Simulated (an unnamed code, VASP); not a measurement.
# SnS: VASP beside the unnamed code, part 2 of 2

One calculation is typed for both programs; each brings its own data sets and cutoff. How far apart do they land?  The cell comes out of the VASP series on this material, whose earlier steps may have relaxed, scaled or displaced it; both programs get it as it stands.

VASP 6.6.1 and the unnamed code.

So far: Set-up; the unnamed code: relaxation of cell and atoms, PBEsol with D4; VASP: relaxation of cell and atoms, PBEsol with D4.

**3. VASP: relaxation of cell and atoms, PBEsol with D4 (continued)**

Level of this step: PBEsol with D4; plane waves and PAW (Sn_d, S) (VASP).

Numbers of over 12 decimals in the logs are rounded to 6 here.

Parts of OUTCAR (step 3):

```text
ion  position               nearest neighbor table
   1  0.122  0.878  0.750-   3 2.59   4 2.85   4 2.85   4 2.85   4 2.85   2 3.36   2 3.36
   2  0.878  0.122  0.250-   4 2.59   3 2.85   3 2.85   3 2.85   3 2.85   1 3.36   1 3.36
   3  0.354  0.646  0.750-   1 2.59   2 2.85   2 2.85   2 2.85   2 2.85
   4  0.646  0.354  0.250-   2 2.59   1 2.85   1 2.85   1 2.85   1 2.85

  LATTYP: Found a base centered orthorhombic cell.
 ALAT       =     4.0089197578
 B/A-ratio  =     2.7703085119
 C/A-ratio  =     0.9992138831

 Subroutine GETGRP returns: Found  8 space group operations
 (whereof  4 operations were pure point group operations)

The static configuration has the point symmetry C_2h.
 The point group associated with its full space group is D_2h.

 Found     52 irreducible k-points:

   k-points           NKPTS =     52   k-points in BZ     NKDIM =     52   number of bands    NBANDS=     26

   dimension x,y,z NGX =    42 NGY =   42 NGZ =   28
   dimension x,y,z NGXF=    84 NGYF=   84 NGZF=   56

   ENCUT  =  450.0 eV  33.07 Ry    5.75 a.u.  10.21 10.21  6.93*2*pi/ulx,y,z

   NELECT =      40.0000    total number of electrons

 k-points in reciprocal lattice and weights: Automatic mesh
   0.00000000  0.00000000  0.00000000       0.005
   0.16666667  0.00000000  0.00000000       0.019
   0.33333333  0.00000000  0.00000000       0.019
   0.50000000  0.00000000  0.00000000       0.009
   0.16666667  0.16666667  0.00000000       0.009
   0.33333333  0.16666667  0.00000000       0.019
   0.50000000  0.16666667  0.00000000       0.019
  -0.33333333  0.16666667  0.00000000       0.019
  -0.16666667  0.16666667  0.00000000       0.009
[...]
-0.33333333  0.33333333  0.50000000       0.009
   0.50000000  0.50000000  0.50000000       0.005

 average (electrostatic) potential at core
       1 -99.5512       2 -99.5512       3 -84.3981       4 -84.3981

 E-fermi :   7.2988

 k-point     1 :       0.0000    0.0000    0.0000
  band No.  band energies     occupation
    ...
     16       3.0736      2.00000
     17       3.5186      2.00000
     18       4.2959      2.00000
     19       4.9609      2.00000
     20       6.3770      2.00000
     21      10.4685      0.00000
     22      11.1695      0.00000
     23      11.4137      0.00000
     24      11.9829      0.00000
     25      12.7766      0.00000
    ...

 k-point     2 :       0.1667    0.0000    0.0000
  band No.  band energies     occupation
    ...
     16       3.3304      2.00000
     17       4.0389      2.00000
     18       5.0645      2.00000
     19       5.4351      2.00000
     20       6.3499      2.00000
     21       9.5470      0.00000
     22      10.9204      0.00000
     23      10.9811      0.00000
     24      11.7529      0.00000
     25      12.0128      0.00000
    ...

 k-point     3 :       0.3333    0.0000    0.0000
  band No.  band energies     occupation
    ...
     16       4.0305      2.00000
     17       4.6760      2.00000
     18       5.2228      2.00000
     19       6.1525      2.00000
     20       6.7249      2.00000
     21       8.4468      0.00000
     22       9.1730      0.00000
     23       9.8039      0.00000
     24      10.4231      0.00000
     25      11.1213      0.00000
    ...

  DFT-D4 for vdW energy calculation

  Edisp (eV):   -0.91791

  Total       0.00486     0.00820     0.01556     0.00000     0.00000     0.00000
  in kB       0.08731     0.14725     0.27938     0.00000     0.00000     0.00000
  external pressure =        0.17 kB  Pullay stress =        0.00 kB

  energy-cutoff  :      450.00
  volume of cell :       89.21
      direct lattice vectors                 reciprocal lattice vectors
     2.004737212 -5.553427479  0.000000000     0.249409248 -0.090034488  0.000000000
     2.004737212  5.553427479 -0.000000000     0.249409248  0.090034488 -0.000000000
     0.000000000  0.000000000  4.006565536     0.000000000  0.000000000  0.249590326

 POSITION                                       TOTAL-FORCE (eV/Angst)
 -----------------------------------------------------------------------------------
      2.00474      4.20358      3.00492         0.000000     -0.000020      0.000000
      2.00474     -4.20358      1.00164         0.000000      0.000020     -0.000000
      2.00474      1.61811      3.00492         0.000000      0.000129     -0.000000
      2.00474     -1.61811      1.00164         0.000000     -0.000129      0.000000
 -----------------------------------------------------------------------------------
    total drift:                                0.000000      0.000000      0.000000

  FREE ENERGIE OF THE ION-ELECTRON SYSTEM (eV)
  ---------------------------------------------------
  free  energy   TOTEN  =       -20.0559946212 eV

  energy  without entropy=      -20.0559943682  energy(sigma->0) =      -20.05599449

 reached required accuracy - stopping structural energy minimisation

 total charge
# of ion       s       p       d       tot
------------------------------------------
    1        1.345   0.742  10.021  12.108
    2        1.345   0.742  10.021  12.108
    3        1.351   2.320   0.000   3.671
    4        1.351   2.320   0.000   3.671
--------------------------------------------------
tot          5.392   6.123  20.042  31.557

[... 3 further parts left out ...]
```

The run keeps the 8 symmetry operations of its start, so it cannot find a distortion of lower symmetry.

**4. Differences**

Known differences besides the PAW data sets themselves: both relaxations stop at a tolerance, which leaves soft axes loose, and VASP keeps its plane-wave basis; the cutoff is 420 eV in the unnamed code and 450 eV in VASP; the unnamed code makes its cores anew for this functional, VASP keeps those of its PBE data sets; VASP leaves aspherical gradient terms in its spheres out (LASPH is not set), the unnamed code keeps them; the unnamed code adds a Pulay correction to the stress that steers its cell, VASP none. Total energies have different zeros and are not compared.

Compared:

```csv
quantity,unnamed code,VASP,difference
volume (Å³),89.17,89.21,-0.04 %
"edge a after relaxation, in the typed setting (Å)",5.904,5.904,-0.01 %
"edge c after relaxation, in the typed setting (Å)",4.006,4.007,-0.02 %
```

The walks stopped with 0.00 GPa left in the unnamed code and 0.02 GPa in VASP; each walk ends within a tolerance, so the volume difference is uncertain by about these residues over the bulk modulus, most in soft cells.

**5. Summary of results**

| Quantity | Value |
| --- | --- |
| difference in volume (relaxation of cell and atoms, PBEsol with D4) | -0.042 % |

What this shows: The difference in volume is -0.042 % (relaxation of cell and atoms, PBEsol with D4), within the 1.2 % picked in this series as the mark of a large difference, as far as the stopping tolerances let one tell. 1 further run on this material is not shown. Differences of this kind measure data sets and numerical settings, not the functional's error against experiment.

Wall times of the underlying runs (cell relaxation, PBEsol+D4, SnS, 4 atoms, k-mesh 6×6×6), on shared hosts:

| program | cutoff | hardware | wall time |
| --- | --- | --- | --- |
| VASP | 450 eV | 4 MPI ranks of AMD EPYC 7R43 (Zen 3) | not given |
| unnamed code | 420 eV | 4 threads of Arm Neoverse V2 | 3.9 s |

[Lines on the potential files, build, host, timing and source positions are cut from VASP's logs without a mark.]

[Logs are printed without paths, hosts, clocks, repeated set-up lines and the standing remarks that a program may print on its own settings, such as how far it seeks lower states.]

[Hosts, paths, dates, database ids (printed as entryN), source tags and the programs' standing remarks are cut or masked in the printed files.]
